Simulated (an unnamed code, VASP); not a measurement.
# Cross-check of BiBrO between VASP and the unnamed code, part 2 of 2

One calculation is typed for both programs; each brings its own data sets. How far apart do they land? The cell is taken from a series of runs on this material, whose earlier steps may have relaxed, scaled, displaced or heated it; both programs get it as it stands.

VASP 6.6.1 and the unnamed code.

So far. Step 2 (VASP: single point, PBEsol): The run ends at a pressure of 0.08 GPa, with forces up to 0.21 eV/Å.

### 3. The unnamed code: single point, PBEsol

Level of this step: the unnamed code beside VASP: Kohn-Sham DFT, plane waves, PBEsol (unnamed code).

Unnamed-code runs on PAW files that the input asks for by source.

The same cell, functional, mesh and smearing now go to the unnamed code, which takes its cutoff from its data sets.

Contents of input.yaml:

```yaml
crystal:
  lattice:
    - [3.916, 3.916, 0.0]
    - [3.916, -3.916, 0.0]
    - [0.0, 0.0, -8.077]
  atoms:
    - { symbol: Bi, position: [0.25, 0.75, 0.846] }
    - { symbol: Bi, position: [0.75, 0.25, 0.846] }
    - { symbol: Bi, position: [0.25, 0.25, 0.154] }
    - { symbol: Bi, position: [0.75, 0.75, 0.154] }
    - { symbol: Br, position: [0.25, 0.75, 0.347] }
    - { symbol: Br, position: [0.75, 0.25, 0.347] }
    - { symbol: Br, position: [0.25, 0.25, 0.653] }
    - { symbol: Br, position: [0.75, 0.75, 0.653] }
    - { symbol: O, position: [0.0, 0.0, 0.0] }
    - { symbol: O, position: [0.5, 0.5, 0.0] }
    - { symbol: O, position: [0.5, 0.0, 0.0] }
    - { symbol: O, position: [0.0, 0.5, 0.0] }
kpoints:
  mp_grid: { grid: [4, 4, 4] }
scf:
  occupations: { method: fermi_dirac, width: 0.02 }
  n_extra_bands: 10
hamiltonian:
  xc: pbesol
  pseudopotentials: { kind: paw, source: dft }
output:
  forces: true
  core_levels:
    shells: { Bi: ["4f"], Br: ["3d"] }
    counted_from: conduction_bottom
    add_spin: false
```

Run with:

```sh
dft run input.yaml --threads 4 --pin off --max-ram 8192MiB --backend cpu --events-out ev --progress --plain --runs-dir out
```

Numbers of over 12 decimals in the logs are rounded to 6 here.

What it wrote:

```text
scf.n_extra_bands = 10 over 92 filled bands (N_el = 184.0): the run solves 102 bands
Engine: dft, aarch64-unknown-linux-gnu
Pseudopotentials: kind: paw
Pseudopotential: Bi, paw, valence charge 23, recommended cutoff 500 eV (normal), Bi.paw
Pseudopotential: Br, paw, valence charge 17, recommended cutoff 680 eV (normal), Br.paw
Pseudopotential: O, paw, valence charge 6, recommended cutoff 930 eV (normal), O.paw
Functional definition: PBEsol
  exchange = pbesol_x
  correlation = pbesol_c
Crystal: 12 atoms, lattice volume = 247.722 Å³
Basis set: ecut = 930 eV, 15953 PW (Γ), exchange–correlation on 128×128×180 points (8 copies of the dense FFT grid, shifted against one another)
Bands: 102, of which v1, the nominal top of the filled ones, is band 92 counted from 1 (91 counted from 0)
Symmetry: 32 space group operations
Space group: P4/nmm (ITA 129), of the structure as read, at distance tolerance 6.3e-5 Å
k-points: 18 of 64
Non-local potential: Bi, projectors of the file, l = 0: 3, l = 1: 3, l = 2: 3, l = 3: 2
Non-local potential: Br, projectors of the file, l = 0: 2, l = 1: 2, l = 2: 3, l = 3: 1
Non-local potential: O, projectors of the file, l = 0: 2, l = 1: 2, l = 2: 1
PAW form: soft (Blöchl's): semilocal exchange-correlation on the pseudo side does not see the compensation charge
PAW frozen core: Bi, regenerated for the run's functional, and the local potential with it (the file was generated under x = pbe(κ = 0.804, μ = 0.219515), c = pbe(β = 0.066725))
PAW frozen core: Br, regenerated for the run's functional, and the local potential with it (the file was generated under x = pbe(κ = 0.804, μ = 0.219515), c = pbe(β = 0.066725))
PAW frozen core: O, regenerated for the run's functional, and the local potential with it (the file was generated under x = pbe(κ = 0.804, μ = 0.219515), c = pbe(β = 0.066725))
PAW one-centre angular grid: Bi, 590 points (default); XC on 64 Gauss nodes
PAW one-centre angular grid: Br, 590 points (default); XC on 64 Gauss nodes
PAW one-centre angular grid: O, 110 points (default); XC on 64 Gauss nodes
Initial density: superposition of atomic densities (chi_scale 0.1, normalization cell, long waves kept (reshape's long-wave potential 0.33 eV rms))
Initial wavefunctions: pseudopotential atomic-orbital guess
Functional: x = pbesol(κ = 0.804, μ = 0.123457), c = pbesol(β = 0.046)
SCF iter   1: F=—  HF=-90285.253186 eV  |F-HF|=—  |Δ(HF+E_count)|=         —  Δρ=6.94e-2  dr2=2.59e1  ethr=3.10e-3  ⟨swp⟩=6.0  Hψ=6539  notcnv=0
preconditioner: auto → Resta (q_TF=auto, 2.596 Å⁻¹)  ε∞=5.0  [insulator: Δε(μ)=0.753 eV  Ē_g=10.007 eV  σ=0.020 eV  W_gap=1.00  n_scr=74 (ndim 8)  ℏωp=20.0 eV  f_vac=0.041  D(μ)=0.00/eV (n_scr^D=0)  ε∞_Penn≈5.0]
SCF iter   2: F=—  HF=-90279.880538 eV  |F-HF|=—  |Δ(HF+E_count)|=    5.37e0  Δρ=3.36e-2  dr2=2.14e0  ethr=3.10e-3  ⟨swp⟩=3.0  Hψ=3462  notcnv=0  defer=59
SCF iter   3: F=—  HF=-90279.238111 eV  |F-HF|=—  |Δ(HF+E_count)|=   6.42e-1  Δρ=1.58e-2  dr2=6.34e-1  ethr=1.16e-3  ⟨swp⟩=2.9  Hψ=3420  notcnv=0  defer=69
SCF iter   4: F=—  HF=-90279.118892 eV  |F-HF|=—  |Δ(HF+E_count)|=   1.19e-1  Δρ=7.64e-3  dr2=7.34e-2  ethr=3.45e-4  ⟨swp⟩=2.6  Hψ=2521  notcnv=0  defer=69
SCF iter   5: F=—  HF=-90279.121114 eV  |F-HF|=—  |Δ(HF+E_count)|=   2.22e-3  Δρ=1.81e-3  dr2=8.56e-3  ethr=3.99e-5  ⟨swp⟩=2.4  Hψ=3241  notcnv=0  defer=73
SCF iter   6: F=—  HF=-90279.120236 eV  |F-HF|=—  |Δ(HF+E_count)|=   8.78e-4  Δρ=5.03e-4  dr2=6.83e-4  ethr=4.65e-6  ⟨swp⟩=2.0  Hψ=3211  notcnv=0  defer=73
SCF iter   7: F=—  HF=-90279.120548 eV  |F-HF|=—  |Δ(HF+E_count)|=   3.11e-4  Δρ=1.50e-4  dr2=5.81e-5  ethr=3.71e-7  ⟨swp⟩=2.0  Hψ=3131  notcnv=0  defer=73
SCF iter   8: F=—  HF=-90279.120681 eV  |F-HF|=—  |Δ(HF+E_count)|=   1.34e-4  Δρ=4.31e-5  dr2=5.97e-6  ethr=3.16e-8  ⟨swp⟩=2.0  Hψ=3131  notcnv=0  defer=73
SCF iter   9: F=—  HF=-90279.120685 eV  |F-HF|=—  |Δ(HF+E_count)|=   3.37e-6  Δρ=9.73e-6  dr2=2.66e-7  ethr=3.25e-9  ⟨swp⟩=2.0  Hψ=2254  notcnv=0  defer=73
SCF iter  10: F=-90279.120685 eV  HF=-90279.120685 eV  |F-HF|=4.10e-9  |Δ(HF+E_count)|=   1.47e-7  Δρ=2.14e-6  dr2=1.39e-8  ethr=5.43e-11  ⟨swp⟩=10.8  Hψ=7914  notcnv=0
SCF 1 converged in 10 iterations: F = -90279.120685 eV  dr2 = 1.39e-8
  greatest PAW one-centre occupation: 1.000 electrons in one spin orbital (limit 2), on the Bi atom at site 3 (counted from 0), in its partial waves of l = 0
── core hole 1/2: 4f of Bi 0 ──
── 4f of Bi 0: 159.595 eV over the cell without the hole, in 10 iterations ──
── core hole 2/2: 3d of Br 4 ──
── 3d of Br 4: 69.158 eV over the cell without the hole, in 9 iterations ──
SCF converged after 10 iterations
Free energy (F): -90279.120685 eV
Harris-Foulkes:  -90279.120685 eV  (|F-HF|=4.10e-9)
Internal energy: -90279.120685 eV  (E = F + TS)
E sigma→0 (E₀):  -90279.120685 eV
Fermi energy:    10.426110 eV
--- Per-component energies (eV) ---
  E_band       = -5322.789029
  E_kinetic    = 4179.399952
  E_local      = -37076.413563  (includes V_loc(G=0)·N_el)
  E_nonlocal   = 3163.154754
  E_hartree    = 13551.387628
  E_xc         = -3999.472435
  E_vxc        = -2129.078874  (∫ρ·V_xc dr)
  E_paw        = -47636.815464  (= ΣΔE_a)
  E_vpaw       = -562.621205  (= ΣTr[D̂ρ^β])
  E_aug_tail   = -0.000077  (compensation charges beyond the density's cutoff)
  E_ewald      = -22466.195235
  E_core_change = 5.833755  (= ΣΔE_core)
  E_smearing   = -0.000000  (= −TS)
  E_closure    = -0.000000  (closes the sum)
  Σ components = -90279.120685   (vs F -90279.120685, Δ=0.00e0)
--- Forces (eV/Å), atoms counted from 1 ---
  atom   1  Bi     0.00000000     0.00000000     0.16043637
  atom   2  Bi     0.00000000     0.00000000     0.16043637
  atom   3  Bi    -0.00000000    -0.00000000    -0.16043637
  atom   4  Bi    -0.00000000    -0.00000000    -0.16043637
  atom   5  Br     0.00000000     0.00000000     0.13180621
  atom   6  Br     0.00000000     0.00000000     0.13180621
  atom   7  Br    -0.00000000     0.00000000    -0.13180621
  atom   8  Br    -0.00000000     0.00000000    -0.13180621
  atom   9  O      0.00000000    -0.00000000     0.00000000
  atom  10  O      0.00000000    -0.00000000     0.00000000
  atom  11  O     -0.00000000    -0.00000000    -0.00000000
  atom  12  O     -0.00000000    -0.00000000    -0.00000000
  max |Σ_I F_I| component: 6.25e-17 eV/Å
--- Band table (eV; the first three rows and the last of 18) ---
  k-point 0: bands = [... 88 lower, 8.6040, 8.6087, 8.6087, 8.6889, 11.7052, 12.6414, 12.6916, 12.6916, ... 6 higher]
  k-point 1: bands = [... 88 lower, 8.4316, 8.7932, 8.7932, 8.9620, 11.5760, 12.2765, 13.0055, 13.0055, ... 6 higher]
  k-point 2: bands = [... 88 lower, 8.4583, 8.9176, 8.9176, 9.2289, 11.5075, 11.8450, 13.3832, 13.3832, ... 6 higher]
  k-point 17: bands = [... 88 lower, 9.3017, 9.3017, 9.3017, 9.3017, 13.5178, 13.5178, 13.5178, 13.5178, ... 6 higher]
--- Core levels from the conduction bottom, as differences alone (as output.core_levels.counted_from types it; a hole's nearest image at 5.5 Å) ---
  the holes have no spin, as output.core_levels.add_spin types it
  atom         alike  shell      binding/eV   shift/eV difference/eV images/eV   SCF
  Bi 0             4     4f               –     +0.000       159.595         –    10
  Br 4             4     3d               –     +0.000        69.158         –     9
  the dataset of Bi with a 4f hole: scattering error 0.007 eV; free atom: Dirac core, large and small components
  the two lines of Bi's 4f: 4f5/2 +3.001 eV and 4f7/2 -2.251 eV off its levels, 3 : 4 in strength
  the dataset of Br with a 3d hole: scattering error 0.001 eV; free atom: Dirac core, large and small components
  the two lines of Br's 3d: 3d3/2 +0.616 eV and 3d5/2 -0.411 eV off its levels, 2 : 3 in strength
```

Run time: 1.9 min. Hardware: 4 threads of Arm Neoverse V2, shared host; peak memory 2.8 GiB.

### 4. Comparison

Known differences besides the potentials themselves: the data sets hold 184 valence electrons in the unnamed code (on PAW files that the input asks for by source) and 112 in VASP; the cutoff is 930 eV in the unnamed code and 520 eV in VASP; the unnamed code makes its cores anew for this functional, VASP keeps those of its PBE data sets. Total energies have different zeros and are not compared.

The two programs side by side:

| quantity | unnamed code | VASP | difference |
| --- | --- | --- | --- |
| gap on the k mesh (eV) | 2.206 | 2.194 | +0.012 |

Forces on 7 of the 12 atoms, those with the largest forces and the largest differences (eV/Å; atoms numbered as in POSCAR):

| atom | unnamed code x, y, z | VASP x, y, z |
| --- | --- | --- |
| Bi1 | 0.000, 0.000, 0.160 | 0.000, 0.000, 0.206 |
| Bi2 | 0.000, 0.000, 0.160 | 0.000, 0.000, 0.206 |
| Bi3 | 0.000, 0.000, -0.160 | 0.000, 0.000, -0.206 |
| Bi4 | 0.000, 0.000, -0.160 | 0.000, 0.000, -0.206 |
| Br5 | 0.000, 0.000, 0.132 | 0.000, 0.000, 0.130 |
| Br7 | 0.000, 0.000, -0.132 | 0.000, 0.000, -0.130 |
| Br8 | 0.000, 0.000, -0.132 | 0.000, 0.000, -0.130 |

The forces differ by 15 meV/Å r.m.s., which is 18.9 % of the r.m.s. force of 0.081 eV/Å (both taken over all components). A gap on the mesh is an upper bound, since the band edges may lie between its points; neither run holds spin-orbit coupling, which can move the band edges of a compound of Bi.

### 5. What came out

```yaml
r_m_s_force_difference_single_point_pbesol: 15 meV/Å
```

In words: The r.m.s. force difference is 15 meV/Å (single point, PBEsol), beyond the 12 meV/Å picked in this series as the mark of a large difference. The data sets hold unlike numbers of valence electrons (184 in the unnamed code and 112 in VASP), so part of the differences may come from the potentials. What causes the difference of the single point, PBEsol pair stays open here. Such differences can come from data sets, numerical settings and the points named under the comparisons, not from the functional's error against experiment.

[Lines on the potential files, build, host, timing and source positions are cut from VASP's logs without a mark.]

[Logs are printed without paths, hosts, clocks, repeated set-up lines and the standing remarks that a program may print on its own settings, such as how far it seeks lower states.]

[Hosts, paths, dates, database ids (printed as entryN), source tags and the programs' standing remarks are cut or masked in the printed files.]

[VASP runs that did not converge can be left out without a line of their own.]
